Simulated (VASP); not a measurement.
# Ga2Cu (P4/mmm) in VASP: single point with r2SCAN

Aim: the single point of Ga2Cu with r2SCAN.

All numbers are computed with VASP 6.6.1; they aren't measurements. Logs are shortened: lines on timing, memory, paths and dates and some standing lists are left out, and cuts for length are marked.

## Step 1: The cell of the first run

The structure is tetragonal, space group P4/mmm (No. 123). Conventional cell: a = 2.820 Å, b = 2.820 Å, c = 5.733 Å, α = 90.00°, β = 90.00°, γ = 90.00°. Within 3.3 Å of Ga (site symmetry 4mm) lie 6 Ga at 2.49 to 3.24 Å and 4 Cu at 2.57 Å. Within 3.4 Å of Cu (site symmetry 4/mmm) lie 8 Ga at 2.57 Å and 4 Cu at 2.82 Å.

## Step 2: Single point, r2SCAN

POSCAR reads:

```
Ga2Cu
1.0
    2.8203301889      0.0000000000      0.0000000000
    0.0000000000      2.8203301889      0.0000000000
    0.0000000000      0.0000000000      5.7327117210
Ga Cu
2 1
Direct
    0.5000000000      0.5000000000      0.2827508839
    0.5000000000      0.5000000000      0.7172491161
    0.0000000000      0.0000000000      0.0000000000
```

INCAR.step1 reads:

```
SYSTEM = Ga2Cu
PREC     = Accurate       ! precision mode
ENCUT    = 520            ! plane-wave cutoff, eV
ISMEAR   = 0              ! smearing method
SIGMA    = 0.1            ! smearing width, eV
LREAL    = .FALSE.        ! projectors in reciprocal space
LASPH    = .TRUE.         ! aspherical terms in the spheres
NELM     = 100            ! most SCF steps
NBANDS   = 26             ! bands
GGA      = PE             ! functional
ALGO     = Normal         ! electronic algorithm
EDIFF    = 1E-4           ! SCF threshold, eV
LWAVE    = .TRUE.         ! write WAVECAR
LCHARG   = .FALSE.        ! write CHGCAR
```

INCAR.step2 reads:

```
SYSTEM = Ga2Cu
PREC     = Accurate       ! precision mode
ENCUT    = 520            ! plane-wave cutoff, eV
EDIFF    = 1E-6           ! SCF threshold, eV
ISMEAR   = 0              ! smearing method
SIGMA    = 0.1            ! smearing width, eV
LREAL    = .FALSE.        ! projectors in reciprocal space
LASPH    = .TRUE.         ! aspherical terms in the spheres
NELM     = 100            ! most SCF steps
ALGO     = Normal         ! electronic algorithm
ISIF     = 2              ! what is computed and relaxed
LWAVE    = .FALSE.        ! write WAVECAR
LCHARG   = .TRUE.         ! write CHGCAR
METAGGA  = R2SCAN         ! meta-GGA
LMIXTAU  = .TRUE.       
LELF     = .TRUE.         ! ELF
LVHAR    = .TRUE.       
NBANDS   = 26             ! bands
ISTART   = 1
```

KPOINTS reads:

```
Automatic mesh
0
G
  16 16 8
  0 0 0
```

Potentials or basis: VASP PAW PBE potentials, release 64 (Ga_d, Cu).

Command:

```console
$ cat potpaw_PBE.64/Ga_d/POTCAR potpaw_PBE.64/Cu/POTCAR > POTCAR
$ cp INCAR.step1 INCAR
$ mpirun -np 1 vasp_std > vasp.out
$ cp INCAR.step2 INCAR
$ mpirun -np 1 vasp_std > vasp.out
```

OUTCAR:

```text
SYSTEM = Ga2Cu
   PREC = Accurate
   ENCUT = 520
   EDIFF = 1E-6
   ISMEAR = 0
   LREAL = .FALSE.
   LASPH = .TRUE.
   NELM = 100
   ISIF = 2
   METAGGA = R2SCAN
   ISTART = 1

 ion  position               nearest neighbor table
   1  0.500  0.500  0.283-   2 2.49   3 2.57   3 2.57   3 2.57   3 2.57
   2  0.500  0.500  0.717-   1 2.49   3 2.57   3 2.57   3 2.57   3 2.57
   3  0.000  0.000  0.000-   1 2.57   2 2.57   1 2.57   2 2.57   1 2.57   2 2.57   1 2.57   2 2.57

  LATTYP: Found a simple tetragonal cell.
 ALAT       =     2.8203301889
 C/A-ratio  =     2.0326384987

  Lattice vectors:

 A1 = (   2.8203301889,   0.0000000000,   0.0000000000)
 A2 = (   0.0000000000,   2.8203301889,   0.0000000000)
 A3 = (   0.0000000000,   0.0000000000,   5.7327117210)

Analysis of symmetry for initial positions (statically):
=====================================================================
 Subroutine PRICEL returns:
 Original cell was already a primitive cell.

 Routine SETGRP: Setting up the symmetry group for a
 simple tetragonal supercell.

 Subroutine GETGRP returns: Found 16 space group operations
 (whereof 16 operations were pure point group operations)
 out of a pool of 16 trial point group operations.

The static configuration has the point symmetry D_4h.

Analysis of symmetry for dynamics (positions and initial velocities):
=====================================================================
 Subroutine PRICEL returns:
 Original cell was already a primitive cell.

 Routine SETGRP: Setting up the symmetry group for a
 simple tetragonal supercell.

 Subroutine GETGRP returns: Found 16 space group operations
 (whereof 16 operations were pure point group operations)
 out of a pool of 16 trial point group operations.

The dynamic configuration has the point symmetry D_4h.

 Subroutine INISYM returns: Found 16 space group operations
 (whereof 16 operations are pure point group operations),
 and found     1 'primitive' translations

----------------------------------------------------------------------------------------

                                     Primitive cell

  volume of cell :      45.5995

  direct lattice vectors                    reciprocal lattice vectors
     2.820330189  0.000000000  0.000000000     0.354568413  0.000000000  0.000000000
     0.000000000  2.820330189  0.000000000     0.000000000  0.354568413  0.000000000
     0.000000000  0.000000000  5.732711721     0.000000000  0.000000000  0.174437517

  length of vectors
     2.820330189  2.820330189  5.732711721     0.354568413  0.354568413  0.174437517

  position of ions in fractional coordinates (direct lattice)
     0.500000000  0.500000000  0.282750884
     0.500000000  0.500000000  0.717249116
     0.000000000  0.000000000  0.000000000

  ion indices of the primitive-cell ions
   primitive index   ion index
                 1           1
                 2           2
                 3           3

----------------------------------------------------------------------------------------

 KPOINTS: Automatic mesh

Automatic generation of k-mesh.
 Grid dimensions read from file:
 generate k-points for:   16   16    8

 Generating k-lattice:

  Cartesian coordinates                     Fractional coordinates (reciprocal lattice)
     0.022160526  0.000000000  0.000000000     0.062500000  0.000000000  0.000000000
     0.000000000  0.022160526  0.000000000     0.000000000  0.062500000  0.000000000
     0.000000000  0.000000000  0.021804690     0.000000000  0.000000000  0.125000000

  Length of vectors
     0.022160526  0.022160526  0.021804690

  Shift w.r.t. Gamma in fractional coordinates (k-lattice)
     0.000000000  0.000000000  0.000000000

 Subroutine IBZKPT returns following result:
 ===========================================

 Found    225 irreducible k-points:

 Following reciprocal coordinates:
            Coordinates               Weight
  0.000000  0.000000  0.000000      1.000000
  0.062500  0.000000  0.000000      4.000000
  0.125000  0.000000  0.000000      4.000000
  0.187500  0.000000  0.000000      4.000000
  0.250000  0.000000  0.000000      4.000000
  0.312500  0.000000  0.000000      4.000000
[... 16 lines left out ...]
  0.437500  0.125000  0.000000      8.000000
  0.500000  0.125000  0.000000      4.000000
 [... further k-points ...]
   k-points           NKPTS =    225   k-points in BZ     NKDIM =    225   number of bands    NBANDS=     26
   number of dos      NEDOS =    301   number of ions     NIONS =      3
   total plane-waves  NPLWV =  27648
   dimension x,y,z NGX =    24 NGY =   24 NGZ =   48
   dimension x,y,z NGXF=    48 NGYF=   48 NGZF=   96
   ions per type =               2   1
   NGX,Y,Z   is equivalent  to a cutoff of  14.15, 14.15, 13.92 a.u.
   NGXF,Y,Z  is equivalent  to a cutoff of  28.29, 28.29, 27.84 a.u.
 SYSTEM =  Ga2Cu
   PREC   = accura    normal or accurate (medium, high low for compatibility)
   ISTART =      1    job   : 0-new  1-cont  2-samecut
   ICHARG =      0    charge: 1-file 2-atom 10-const
   ISPIN  =      1    spin polarized calculation?
   LNONCOLLINEAR =      F non collinear calculations
   LSORBIT =      F    spin-orbit coupling
   LASPH  =      T    aspherical Exc in radial PAW
   ENCUT  =  520.0 eV  38.22 Ry    6.18 a.u.   5.24  5.24 10.66*2*pi/ulx,y,z
   NELM   =    100;   NELMIN=  2; NELMDL=  0     # of ELM steps
   EDIFF  = 0.1E-05   stopping-criterion for ELM
   LREAL  =      F    real-space projection
   EDIFFG = 0.1E-04   stopping-criterion for IOM
   NSW    =      0    number of steps for IOM
   IBRION =     -1    ionic relax: 0-MD 1-quasi-New 2-CG
   NFREE  =      0    steps in history (QN), initial steepest desc. (CG)
   ISIF   =      2    stress and relaxation
   ISYM   =      2    0-nonsym 1-usesym 2-fastsym
   POTIM  = 0.5000    time-step for ionic-motion
   TEBEG  =    0.0;   TEEND  =   0.0 temperature during run
   PSTRESS=    0.0 pullay stress
   NELECT =      37.0000    total number of electrons
   NUPDOWN=      -1.0000    fix difference up-down
   EMIN   =  10.00;   EMAX   =-10.00  energy-range for DOS
   EFERMI =   0.00;   METHOD = LEGACY
   ISMEAR =     0;   SIGMA  =   0.10  broadening in eV -4-tet -1-fermi 0-gaus
   EFERMI_NEDOS =   21; number of points for ismear=-14 and -15
   IALGO  =     38    algorithm
   IMIX   =      4    mixing-type and parameters
     AMIX     =   0.40;   BMIX     =  1.00
     AMIX_MAG =   1.60;   BMIX_MAG =  1.00
  volume/ion in A,a.u.               =      15.20       102.57
  Fermi-wavevector in a.u.,A,eV,Ry     =   1.526940  2.885499 31.722620  2.331547
  Thomas-Fermi vector in A             =   2.634905
   LORBIT       =      0    0 simple, 1 ext, 2 COOP (PROOUT), +10 PAW based schemes
   METAGGA = R2SCAN    functional components
   LHFCALC =     F    Hartree Fock is set to
   AEXX    =    0.0000 exact exchange contribution
   IVDW    =     0    specifies the selected vdW correction
   LEPSILON=     F    determine dielectric tensor
   LRPA    =     F    only Hartree local field effects (RPA)
 non-spin polarized calculation
 Gauss-broadening in eV      SIGMA  =   0.10
  energy-cutoff  :      520.00
  volume of cell :       45.60
 maximum number of plane-waves:      1254
 NGX is ok and might be reduce to    24
   NGX = 11   NGY = 11   NGZ = 21

 number of electron      36.9999993 magnetization

 Free energy of the ion-electron system (eV)
  ---------------------------------------------------
  ext. energy  EPLUGINS =         0.00000000
  ---------------------------------------------------
  free energy    TOTEN  =       -33.94873386 eV

  energy without entropy =      -33.94415589  energy(sigma->0) =      -33.94644487

 E-fermi :   6.7598     XC(G=0): -12.9572

 val. band max:        6.7526468374   @ k =   0.4375   0.3125   0.2500
 cond. band min:       6.7716212541   @ k =   0.4375   0.0000   0.1250
 fundamental gap:      0.0189744167
 Fermi energy:         6.7598175547

 k-point     1 :       0.0000    0.0000    0.0000
  band No.  band energies     occupation
      1      -9.0290      2.00000
      2      -9.0023      2.00000
      3      -8.9504      2.00000
      4      -8.7055      2.00000
      5      -8.7055      2.00000
      6      -8.6534      2.00000
[... 18 lines left out ...]
     25      17.9964      0.00000
     26      19.5906      0.00000

 k-point     2 :       0.0625    0.0000    0.0000
  band No.  band energies     occupation
      1      -9.0258      2.00000
      2      -8.9930      2.00000
      3      -8.9423      2.00000
      4      -8.7152      2.00000
      5      -8.7050      2.00000
      6      -8.6464      2.00000
[... 18 lines left out ...]
     25      18.1721      0.00000
     26      19.6524      0.00000

 k-point     3 :       0.1250    0.0000    0.0000
  band No.  band energies     occupation
      1      -9.0192      2.00000
      2      -8.9645      2.00000
      3      -8.9209      2.00000
      4      -8.7424      2.00000
      5      -8.7038      2.00000
      6      -8.6252      2.00000
[... 18 lines left out ...]
     25      18.2700      0.00000
     26      18.8191      0.00000

 k-point     4 :       0.1875    0.0000    0.0000
  band No.  band energies     occupation
      1      -9.0113      2.00000
      2      -8.9211      2.00000
      3      -8.8930      2.00000
      4      -8.7821      2.00000
      5      -8.7021      2.00000
      6      -8.6189      2.00000
[... 18 lines left out ...]
     25      18.6023      0.00000
     26      19.1255      0.00000
[... 496 lines left out ...]
      1      -8.9635      2.00000
      2      -8.9012      2.00000
      3      -8.7750      2.00000
      4      -8.7488      2.00000
      5      -8.7255      2.00000
      6      -8.7169      2.00000
[... 18 lines left out ...]
     25      18.6249      0.00000
     26      19.6113      0.00000

 k-point    23 :       0.4375    0.1250    0.0000
  band No.  band energies     occupation
      1      -8.9587      2.00000
      2      -8.9244      2.00000
      3      -8.7644      2.00000
      4      -8.7313      2.00000
      5      -8.7237      2.00000
      6      -8.7212      2.00000
[... 18 lines left out ...]
     25      18.3188      0.00000
     26      19.4866      0.00000

 k-point    24 :       0.5000    0.1250    0.0000
  band No.  band energies     occupation
      1      -8.9570      2.00000
      2      -8.9325      2.00000
      3      -8.7609      2.00000
      4      -8.7364      2.00000
      5      -8.7231      2.00000
      6      -8.7117      2.00000
[... 18 lines left out ...]
     25      19.0430      0.00000
     26      19.6518      0.00000

 [... further k-points ...]

------------------------ aborting loop because EDIFF is reached ----------------------------------------

  FORCE on cell =-STRESS in cart. coord.  units (eV):
  Direction    XX          YY          ZZ          XY          YZ          ZX
  --------------------------------------------------------------------------------------
  -------------------------------------------------------------------------------------
  Total        0.0275246      0.0275246      0.1319639      0.0000000      0.0000000     -0.0000000
  in kB        0.9671020      0.9671020      4.6366657      0.0000000      0.0000000     -0.0000000
  external PRESSURE =       2.1902899 kB  Pullay stress =       0.0000000 kB

 VOLUME and BASIS-vectors are now :
 -----------------------------------------------------------------------------
  energy-cutoff  :      520.00
  volume of cell :       45.60
      direct lattice vectors                 reciprocal lattice vectors
     2.820330189  0.000000000  0.000000000     0.354568413  0.000000000  0.000000000
     0.000000000  2.820330189  0.000000000     0.000000000  0.354568413  0.000000000
     0.000000000  0.000000000  5.732711721     0.000000000  0.000000000  0.174437517

 POSITION                                       TOTAL-FORCE (eV/Angst)
 -----------------------------------------------------------------------------------
      1.41017      1.41017      1.62093         0.000000      0.000000      0.008995
      1.41017      1.41017      4.11178         0.000000     -0.000000     -0.008995
      0.00000      0.00000      0.00000         0.000000      0.000000      0.000000
 -----------------------------------------------------------------------------------
    total drift:                                0.000000     -0.000000      0.000000

  FREE ENERGIE OF THE ION-ELECTRON SYSTEM (eV)
  ---------------------------------------------------
  free  energy   TOTEN  =       -33.9487338614 eV

  energy  without entropy=      -33.9441558859  energy(sigma->0) =      -33.94644487
```

It took 7.6 min on 1 thread of Intel Xeon Platinum 8488C (Sapphire Rapids), shared host; peak memory 0.36 GiB.

What came out:

```yaml
Free_energy: -33.9487 eV
Pressure: 0.2 GPa
Largest_force: 0.009 eV/Å
Band_gap_on_the_k_mesh: zero (an odd number of electrons rules out a gap without spin polarisation)
```

Forces on the atoms (eV/Å):
```
Ga   0.000  0.000  0.009
Ga   0.000  0.000 -0.009
Cu   0.000  0.000  0.000
```

Stress tensor (GPa, compression positive):
```
0.10 0.00 0.00
0.00 0.10 0.00
0.00 0.00 0.46
```

Caveat: the PAW data sets were made with another functional, which shifts forces and pressure a little.
